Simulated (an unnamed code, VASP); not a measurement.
## Mn3GeC in two plane-wave programs

One calculation is typed for both programs; each brings its own data sets and cutoff. How far apart do they land?

Method: plane waves, with VASP 6.6.1 beside it; single point at r2SCAN, DFT+U, in the unnamed code.

**1. Starting point**

The structure is tetragonal, space group I4/mcm (No. 140). Conventional cell: a = 6.024 Å, b = 6.024 Å, c = 8.532 Å, α = 90.00°, β = 90.00°, γ = 90.00°. Ge has 12 Mn at 2.86 to 3.17 Å nearest. Nearest to Mn lie 2 C at 2.13 Å and 4 Ge at 3.01 Å and 8 Mn at 3.02 Å. Mn has 2 C at 2.14 Å and 4 Ge at 2.86 to 3.17 Å and 8 Mn at 3.02 to 3.03 Å nearest. C has 6 Mn at 2.13 to 2.14 Å nearest. Farther neighbours are not listed.

Structure file:

```xyz
10
Lattice="-3.0118 3.0118 4.2658 3.0118 -3.0118 4.2658 3.0118 3.0118 -4.2658" Properties=species:S:1:pos:R:3 pbc="T T T"
Ge    3.0118    0.0000    2.1329
Ge    0.0000    3.0118    2.1329
Mn    0.0000    0.0000    6.3987
Mn    0.0000    0.0000    2.1329
Mn    1.3498    1.6620    4.2658
Mn    1.6620   -1.3498    4.2658
Mn    1.6620    1.3498    0.0000
Mn    1.3498    4.3616    0.0000
C     0.0000    0.0000    4.2658
C     0.0000    0.0000    0.0000
```

**2. VASP: single point, r2SCAN, DFT+U**

With cell and atoms fixed, the geometry can't cause a difference; cores, projectors, grids and the points listed under the comparison can.

Lines of VASP's logs that name or quote its potential files are left out.

File INCAR:

```
SYSTEM = Mn3GeC
PREC = Normal
ENCUT = 480
EDIFF = 1E-06
NELM = 150
ISMEAR = 0
SIGMA = 0.05
LREAL = .FALSE.
ALGO = Normal
METAGGA = R2SCAN
LASPH = .TRUE.
NBANDS = 39
LDAU = .TRUE.
LDAUTYPE = 2
LDAUL = -1 2 -1
LDAUU = 0 3 0
LDAUJ = 0 0 0
LDAUPRINT = 1
LMAXMIX = 4
LORBIT = 11
LWAVE = .FALSE.
LCHARG = .FALSE.
KPAR = 2
AMIX = 0.2
BMIX = 1E-04
AMIX_MAG = 0.8
BMIX_MAG = 1E-04
```

File POSCAR:

```
Mn3GeC
1.0
   -3.0117956475      3.0117956475      4.2658297577
    3.0117956475     -3.0117956475      4.2658297577
    3.0117956475      3.0117956475     -4.2658297577
Ge Mn C
2 6 2
Direct
    0.2500000000      0.7500000000      0.5000000000
    0.7500000000      0.2500000000      0.5000000000
    0.7500000000      0.7500000000      0.0000000000
    0.2500000000      0.2500000000      0.0000000000
    0.7759120060      0.7240879940      0.5000000000
    0.2759120060      0.7759120060      0.0518240120
    0.2240879940      0.2759120060      0.5000000000
    0.7240879940      0.2240879940      0.9481759880
    0.5000000000      0.5000000000      0.0000000000
    0.0000000000      0.0000000000      0.0000000000
```

File KPOINTS:

```
Automatic mesh
0
Gamma
5 5 5
0 0 0
```

PAW data sets: Ge, Mn and C (PBE family, release 64).

The run is started by

```console
mpirun -np 2 vasp_std
```

Numbers of over 12 decimals in the logs are rounded to 6 here.

The program printed:

```text
[banner, memory and clock lines left out]
running    2 mpi-ranks, on    1 nodes
 distrk:  each k-point on    1 cores,    2 groups
 distr:  one band on    1 cores,    1 groups

 POSCAR found type information on POSCAR GeMnC
 POSCAR found :  3 types and      10 ions
|                                                                             |
|               ----> ADVICE to this user running VASP <----                  |
|                                                                             |
|     You enforced a specific xc type in the INCAR file but a different       |
|     [... a line on the potential file left out ...]
|     I HOPE YOU KNOW WHAT YOU ARE DOING!                                     |
|                                                                             |

 LDA part: xc-table for (None), standard interpolation
 POSCAR, INCAR and KPOINTS ok, starting setup
 FFT: planning ... GRIDC
 FFT: planning ... GRID_SOFT
 FFT: planning ... GRID
 WAVECAR not read
 entering main loop
       N       E                     dE             d eps       ncg     rms          rms(c)
DAV:   1     0.441205669912E+03    0.44121E+03   -0.21853E+04  1404   0.152E+03
DAV:   2    -0.541471907587E+02   -0.49535E+03   -0.47877E+03  1404   0.408E+02
DAV:   3    -0.122943359407E+03   -0.68796E+02   -0.63851E+02  2502   0.159E+02
DAV:   4    -0.129475854039E+03   -0.65325E+01   -0.61834E+01  2480   0.546E+01
DAV:   5    -0.129860535382E+03   -0.38468E+00   -0.37059E+00  2433   0.127E+01    0.359E+01
DAV:   6    -0.101702658070E+03    0.28158E+02   -0.19715E+02  2312   0.125E+02    0.150E+01
DAV:   7    -0.110036323464E+03   -0.83337E+01   -0.60866E+01  2688   0.716E+01    0.436E+01
DAV:   8    -0.100534674691E+03    0.95016E+01   -0.19640E+01  2688   0.388E+01    0.787E+00
DAV:   9    -0.101604100045E+03   -0.10694E+01   -0.35434E+00  2632   0.125E+01    0.888E+00
DAV:  10    -0.101692067156E+03   -0.87967E-01   -0.20071E+00  2641   0.990E+00    0.489E+00
DAV:  11    -0.101965181843E+03   -0.27311E+00   -0.28797E-01  2562   0.339E+00    0.441E+00
DAV:  12    -0.102385999481E+03   -0.42082E+00   -0.33416E-01  2584   0.258E+00    0.469E+00
DAV:  13    -0.102159142192E+03    0.22686E+00   -0.99021E-02  2624   0.216E+00    0.465E+00
DAV:  14    -0.102242014687E+03   -0.82872E-01   -0.38477E-01  2648   0.316E+00    0.422E+00
[...]
DAV:  30    -0.103490723844E+03   -0.31491E-03   -0.22662E-03  2648   0.351E-01    0.810E-02
DAV:  31    -0.103490777732E+03   -0.53889E-04   -0.36742E-04  2353   0.157E-01    0.555E-02
DAV:  32    -0.103490859062E+03   -0.81330E-04   -0.64648E-04  2656   0.176E-01    0.530E-02
DAV:  33    -0.103490833369E+03    0.25693E-04   -0.12610E-04  2248   0.812E-02    0.297E-02
DAV:  34    -0.103490837940E+03   -0.45710E-05   -0.62913E-05  2536   0.515E-02    0.232E-02
DAV:  35    -0.103490839967E+03   -0.20263E-05   -0.18281E-05  2304   0.279E-02    0.206E-02
DAV:  36    -0.103490838684E+03    0.12825E-05   -0.10207E-06  1168   0.123E-02    0.210E-02
DAV:  37    -0.103490838415E+03    0.26865E-06   -0.20681E-07   996   0.326E-03
   1 F= -.10349084E+03 E0= -.10347893E+03  d E =-.238211E-01
```

Parts of OUTCAR (step 2):

```text
ion  position               nearest neighbor table
   1  0.250  0.750  0.500-   5 2.86   6 2.86   7 2.86   8 2.86   3 3.01   4 3.01   4 3.01   3 3.01

  LATTYP: Found a body centered tetragonal cell.
 ALAT       =     6.0235912950
 C/A-ratio  =     1.4163742355

 Subroutine GETGRP returns: Found 16 space group operations
 (whereof  8 operations were pure point group operations)

The static configuration has the point symmetry C_4h.
 The point group associated with its full space group is D_4h.

 Found     18 irreducible k-points:

   k-points           NKPTS =     18   k-points in BZ     NKDIM =     18   number of bands    NBANDS=     39

   dimension x,y,z NGX =    32 NGY =   32 NGZ =   32
   dimension x,y,z NGXF=    64 NGYF=   64 NGZF=   64

   ENCUT  =  480.0 eV  35.28 Ry    5.94 a.u.  10.77 10.77 10.77*2*pi/ulx,y,z

   NELECT =      58.0000    total number of electrons

 k-points in reciprocal lattice and weights: Automatic mesh
   0.00000000  0.00000000  0.00000000       0.008
   0.20000000 -0.00000000  0.00000000       0.064
   0.40000000 -0.00000000  0.00000000       0.064
   0.20000000  0.20000000  0.00000000       0.064
   0.40000000  0.20000000  0.00000000       0.128
  -0.40000000  0.20000000 -0.00000000       0.128
  -0.20000000  0.20000000  0.00000000       0.032
   0.40000000  0.40000000  0.00000000       0.064
  -0.40000000  0.40000000  0.00000000       0.032
[...]
-0.40000000  0.40000000  0.40000000       0.032
  -0.40000000 -0.40000000  0.40000000       0.016

atom =   3  type =  2  l = 2

 onsite density matrix

spin component  1

  0.8652 -0.0000 -0.0000  0.0000  0.0000
 -0.0000  0.4885 -0.0000 -0.0000 -0.0000
 -0.0000 -0.0000  0.6067 -0.0000 -0.0000
  0.0000 -0.0000 -0.0000  0.4885 -0.0000
  0.0000 -0.0000 -0.0000 -0.0000  0.0758

spin component  2

 occupancies and eigenvectors

  o =  0.0758  v =  0.0000  0.0000  0.0000 -0.0000  1.0000  0.0000  0.0000  0.0000  0.0000  0.0000      0.0000  0.0000  0.0000  0.0000  0.0000  0.0000  0.0000  0.0000  0.0000  0.0000
  o =  0.0758  v =  0.0000  0.0000  0.0000  0.0000  0.0000  0.0000  0.0000  0.0000 -0.0000  1.0000      0.0000  0.0000  0.0000  0.0000  0.0000  0.0000  0.0000  0.0000  0.0000  0.0000
  o =  0.4885  v =  0.0000  0.2250  0.0000  0.9744  0.0000  0.0000  0.0000  0.0000  0.0000  0.0000      0.0000  0.0000  0.0000  0.0000  0.0000  0.0000  0.0000  0.0000  0.0000  0.0000
  o =  0.4885  v =  0.0000  0.0000  0.0000  0.0000  0.0000  0.0000  0.2250  0.0000  0.9744  0.0000      0.0000  0.0000  0.0000  0.0000  0.0000  0.0000  0.0000  0.0000  0.0000  0.0000
  o =  0.4885  v =  0.0000  0.0000  0.0000  0.0000  0.0000  0.0000 -0.9744 -0.0000  0.2250  0.0000      0.0000  0.0000  0.0000  0.0000  0.0000  0.0000  0.0000  0.0000  0.0000  0.0000
  o =  0.4885  v =  0.0000 -0.9744 -0.0000  0.2250  0.0000  0.0000  0.0000  0.0000  0.0000  0.0000      0.0000  0.0000  0.0000  0.0000  0.0000  0.0000  0.0000  0.0000  0.0000  0.0000
  o =  0.6067  v =  0.0000  0.0000 -1.0000  0.0000  0.0000  0.0000  0.0000  0.0000  0.0000  0.0000      0.0000  0.0000  0.0000  0.0000  0.0000  0.0000  0.0000  0.0000  0.0000  0.0000
  o =  0.6067  v =  0.0000  0.0000  0.0000  0.0000  0.0000  0.0000  0.0000 -1.0000  0.0000  0.0000      0.0000  0.0000  0.0000  0.0000  0.0000  0.0000  0.0000  0.0000  0.0000  0.0000
  o =  0.8652  v =  1.0000  0.0000  0.0000  0.0000  0.0000  0.0000  0.0000  0.0000  0.0000  0.0000      0.0000  0.0000  0.0000  0.0000  0.0000  0.0000  0.0000  0.0000  0.0000  0.0000
  o =  0.8652  v =  0.0000  0.0000  0.0000  0.0000  0.0000  1.0000  0.0000  0.0000  0.0000  0.0000      0.0000  0.0000  0.0000  0.0000  0.0000  0.0000  0.0000  0.0000  0.0000  0.0000

atom =   4  type =  2  l = 2

 onsite density matrix

spin component  1

  0.8652 -0.0000 -0.0000  0.0000  0.0000
 -0.0000  0.4885  0.0000 -0.0000  0.0000
 -0.0000  0.0000  0.6067 -0.0000 -0.0000
  0.0000 -0.0000 -0.0000  0.4885  0.0000
  0.0000  0.0000 -0.0000  0.0000  0.0758

spin component  2

 occupancies and eigenvectors

  o =  0.0758  v =  0.0000 -0.0000 -0.0000  0.0000 -1.0000  0.0000  0.0000  0.0000  0.0000  0.0000      0.0000  0.0000  0.0000  0.0000  0.0000  0.0000  0.0000  0.0000  0.0000  0.0000
[...]
-0.0586 -0.0000  0.6547 -0.0000 -0.0000
 -0.0000 -0.2141 -0.0000  0.4538 -0.0000
  0.0000 -0.0000 -0.0000 -0.0000  0.3388

 occupancies and eigenvectors

  o =  0.2396  v =  0.0000 -0.7071  0.0000 -0.7071  0.0000  0.0000  0.0000  0.0000  0.0000  0.0000      0.0000  0.0000  0.0000  0.0000  0.0000  0.0000  0.0000  0.0000  0.0000  0.0000
  o =  0.2396  v =  0.0000  0.0000  0.0000  0.0000  0.0000  0.0000 -0.7071  0.0000 -0.7071  0.0000      0.0000  0.0000  0.0000  0.0000  0.0000  0.0000  0.0000  0.0000  0.0000  0.0000
  o =  0.3388  v =  0.0000 -0.0000 -0.0000 -0.0000 -1.0000  0.0000  0.0000  0.0000  0.0000  0.0000      0.0000  0.0000  0.0000  0.0000  0.0000  0.0000  0.0000  0.0000  0.0000  0.0000
  o =  0.3388  v =  0.0000  0.0000  0.0000  0.0000  0.0000  0.0000 -0.0000 -0.0000 -0.0000 -1.0000      0.0000  0.0000  0.0000  0.0000  0.0000  0.0000  0.0000  0.0000  0.0000  0.0000
  o =  0.5845  v =  0.0000  0.0000  0.0000  0.0000  0.0000 -0.7673  0.0000 -0.6413 -0.0000  0.0000      0.0000  0.0000  0.0000  0.0000  0.0000  0.0000  0.0000  0.0000  0.0000  0.0000
  o =  0.5845  v = -0.7673  0.0000 -0.6413 -0.0000  0.0000  0.0000  0.0000  0.0000  0.0000  0.0000      0.0000  0.0000  0.0000  0.0000  0.0000  0.0000  0.0000  0.0000  0.0000  0.0000
  o =  0.6679  v =  0.0000  0.7071  0.0000 -0.7071 -0.0000  0.0000  0.0000  0.0000  0.0000  0.0000      0.0000  0.0000  0.0000  0.0000  0.0000  0.0000  0.0000  0.0000  0.0000  0.0000
  o =  0.6679  v =  0.0000  0.0000  0.0000  0.0000  0.0000  0.0000  0.7071  0.0000 -0.7071 -0.0000      0.0000  0.0000  0.0000  0.0000  0.0000  0.0000  0.0000  0.0000  0.0000  0.0000
  o =  0.7037  v =  0.6413  0.0000 -0.7673 -0.0000  0.0000  0.0000  0.0000  0.0000  0.0000  0.0000      0.0000  0.0000  0.0000  0.0000  0.0000  0.0000  0.0000  0.0000  0.0000  0.0000
  o =  0.7037  v =  0.0000  0.0000  0.0000  0.0000  0.0000  0.6413  0.0000 -0.7673 -0.0000  0.0000      0.0000  0.0000  0.0000  0.0000  0.0000  0.0000  0.0000  0.0000  0.0000  0.0000

atom =   8  type =  2  l = 2

 onsite density matrix

spin component  1

  0.6336 -0.0000  0.0586 -0.0000  0.0000
 -0.0000  0.4538  0.0000  0.2141 -0.0000
  0.0586  0.0000  0.6547 -0.0000 -0.0000
 -0.0000  0.2141 -0.0000  0.4538 -0.0000
  0.0000 -0.0000 -0.0000 -0.0000  0.3388

spin component  2

 occupancies and eigenvectors

  o =  0.2396  v =  0.0000 -0.7071  0.0000  0.7071 -0.0000  0.0000  0.0000  0.0000  0.0000  0.0000      0.0000  0.0000  0.0000  0.0000  0.0000  0.0000  0.0000  0.0000  0.0000  0.0000
  o =  0.2396  v =  0.0000  0.0000  0.0000  0.0000  0.0000  0.0000 -0.7071  0.0000  0.7071 -0.0000      0.0000  0.0000  0.0000  0.0000  0.0000  0.0000  0.0000  0.0000  0.0000  0.0000
  o =  0.3388  v =  0.0000 -0.0000 -0.0000  0.0000  1.0000  0.0000  0.0000  0.0000  0.0000  0.0000      0.0000  0.0000  0.0000  0.0000  0.0000  0.0000  0.0000  0.0000  0.0000  0.0000
  o =  0.3388  v =  0.0000  0.0000  0.0000  0.0000  0.0000  0.0000 -0.0000 -0.0000  0.0000  1.0000      0.0000  0.0000  0.0000  0.0000  0.0000  0.0000  0.0000  0.0000  0.0000  0.0000
  o =  0.5845  v =  0.0000  0.0000  0.0000  0.0000  0.0000 -0.7673  0.0000  0.6413 -0.0000  0.0000      0.0000  0.0000  0.0000  0.0000  0.0000  0.0000  0.0000  0.0000  0.0000  0.0000
  o =  0.5845  v = -0.7673  0.0000  0.6413 -0.0000  0.0000  0.0000  0.0000  0.0000  0.0000  0.0000      0.0000  0.0000  0.0000  0.0000  0.0000  0.0000  0.0000  0.0000  0.0000  0.0000
  o =  0.6679  v =  0.0000  0.7071  0.0000  0.7071 -0.0000  0.0000  0.0000  0.0000  0.0000  0.0000      0.0000  0.0000  0.0000  0.0000  0.0000  0.0000  0.0000  0.0000  0.0000  0.0000
  o =  0.6679  v =  0.0000  0.0000  0.0000  0.0000  0.0000  0.0000  0.7071  0.0000  0.7071 -0.0000      0.0000  0.0000  0.0000  0.0000  0.0000  0.0000  0.0000  0.0000  0.0000  0.0000
  o =  0.7037  v =  0.0000  0.0000  0.0000  0.0000  0.0000  0.6413  0.0000  0.7673 -0.0000  0.0000      0.0000  0.0000  0.0000  0.0000  0.0000  0.0000  0.0000  0.0000  0.0000  0.0000
  o =  0.7037  v =  0.6413  0.0000  0.7673 -0.0000  0.0000  0.0000  0.0000  0.0000  0.0000  0.0000      0.0000  0.0000  0.0000  0.0000  0.0000  0.0000  0.0000  0.0000  0.0000  0.0000

 average (electrostatic) potential at core
       1 -36.7918       2 -36.7918       3 -50.6474       4 -50.6474       5 -50.6189
       6 -50.6189       7 -50.6189       8 -50.6189       9 -53.1543      10 -53.1543

 E-fermi :   4.0034

 k-point     1 :       0.0000    0.0000    0.0000
  band No.  band energies     occupation
    ...
     26       3.3046      2.00000
     27       3.4211      2.00000
     28       3.6044      2.00000
     29       3.6045      2.00000
     30       3.8897      1.99870
     31       4.1253      0.00057
     32       4.4946      0.00000
     33       4.7502      0.00000
     34       4.7502      0.00000
     35       5.0155      0.00000
    ...

 k-point     2 :       0.2000   -0.0000    0.0000
  band No.  band energies     occupation
    ...
     25       3.4004      2.00000
     26       3.4571      2.00000
     27       3.5112      2.00000
     28       3.6517      2.00000
     29       3.6916      2.00000
     30       4.1036      0.00462
     31       4.1407      0.00010
     32       4.1719      0.00000
     33       4.7391      0.00000
     34       4.7950      0.00000
    ...

 k-point     3 :       0.4000   -0.0000    0.0000
  band No.  band energies     occupation
    ...
     26       3.6401      2.00000
     27       3.7015      2.00000
     28       3.7395      2.00000
     29       3.7925      2.00000
     30       4.0033      1.00326
     31       4.2765      0.00000
     32       4.3782      0.00000
     33       4.8114      0.00000
     34       4.8860      0.00000
     35       4.8972      0.00000
    ...

 k-point     4 :       0.2000    0.2000    0.0000
  band No.  band energies     occupation
    ...
     25       3.3909      2.00000
     26       3.6125      2.00000
     27       3.6190      2.00000
     28       3.7016      2.00000
     29       3.7675      2.00000
     30       4.0962      0.00869
     31       4.3973      0.00000
     32       4.5004      0.00000
     33       4.6661      0.00000
     34       4.8373      0.00000
    ...

 k-point     5 :       0.4000    0.2000    0.0000
  band No.  band energies     occupation
    ...
     26       3.6594      2.00000
     27       3.6950      2.00000
     28       3.8167      2.00000
     29       3.8777      1.99962
     30       3.9974      1.13590
     31       4.4584      0.00000
     32       4.4869      0.00000
     33       4.7389      0.00000
     34       4.8108      0.00000
     35       4.9156      0.00000
    ...

 k-point     6 :      -0.4000    0.2000   -0.0000
  band No.  band energies     occupation
    ...
     25       3.4108      2.00000
     26       3.5695      2.00000
     27       3.6996      2.00000
     28       3.8016      2.00000
     29       3.8277      2.00000
     30       4.0394      0.30882
     31       4.2984      0.00000
     32       4.3988      0.00000
     33       4.6287      0.00000
     34       4.7382      0.00000
    ...

  Total      -34.4700219    -34.4700219    -41.0140775      0.0000000      0.0000000      0.0000000
  in kB     -356.8105018   -356.8105018   -424.5501680      0.0000000      0.0000000      0.0000000
  external PRESSURE =    -379.3903905 kB  Pullay stress =       0.0000000 kB

  energy-cutoff  :      480.00
  volume of cell :      154.78
      direct lattice vectors                 reciprocal lattice vectors
    -3.011795648  3.011795648  4.265829758     0.000000000  0.166013919  0.117210491
     3.011795648 -3.011795648  4.265829758     0.166013919  0.000000000  0.117210491
     3.011795648  3.011795648 -4.265829758     0.166013919  0.166013919  0.000000000

 POSITION                                       TOTAL-FORCE (eV/Angst)
 -----------------------------------------------------------------------------------
      3.01180     -0.00000      2.13291         0.000000      0.000000     -0.000000
     -0.00000      3.01180      2.13291         0.000000      0.000000     -0.000000
      0.00000      0.00000      6.39874         0.000000      0.000000     -0.000000
      0.00000      0.00000      2.13291         0.000000      0.000000     -0.000000
      1.34981      1.66198      4.26583        -0.107244      0.107244      0.000000
      1.66198     -1.34981      4.26583         0.107244      0.107244      0.000000
      1.66198      1.34981      0.00000         0.107244     -0.107244     -0.000000
      1.34981      4.36161      0.00000        -0.107244     -0.107244     -0.000000
      0.00000      0.00000      4.26583         0.000000      0.000000     -0.000000
      0.00000      0.00000      0.00000         0.000000      0.000000     -0.000000
 -----------------------------------------------------------------------------------
    total drift:                               -0.000000     -0.000000      0.000000

  FREE ENERGIE OF THE ION-ELECTRON SYSTEM (eV)
  ---------------------------------------------------
  free  energy   TOTEN  =      -103.4908384155 eV

  energy  without entropy=     -103.4670173281  energy(sigma->0) =     -103.47892787

 total charge
# of ion       s       p       d       tot
------------------------------------------
    1        1.136   0.968   0.051   2.155
    2        1.136   0.968   0.051   2.155
    3        0.250   0.273   5.027   5.550
    4        0.250   0.273   5.027   5.550
    5        0.238   0.263   5.044   5.545
    6        0.238   0.263   5.044   5.545
    7        0.238   0.263   5.044   5.545
    8        0.238   0.263   5.044   5.545
    9        0.877   1.378   0.000   2.255
   10        0.877   1.378   0.000   2.255
--------------------------------------------------
tot          5.479   6.290  30.332  42.102
```

This run has no spin polarisation, so a moment on Mn, if there is one, isn't seen. A U on the itinerant d states of such a compound is hard to justify; it moves the bands at the Fermi level. The PAW data sets were made with PBE, which is usual practice but a small mismatch for other functionals. The data sets Ge and Mn keep the semicore shell frozen, which is cheaper and a little less accurate.

(Continued in part 2 of 2.)

[Lines on the potential files, build, host, timing and source positions are cut from VASP's logs without a mark.]

[Logs are printed without paths, hosts, clocks, repeated set-up lines and the standing remarks that a program may print on its own settings, such as how far it seeks lower states.]

[Hosts, paths, dates, database ids (printed as entryN), source tags and the programs' standing remarks are cut or masked in the printed files.]
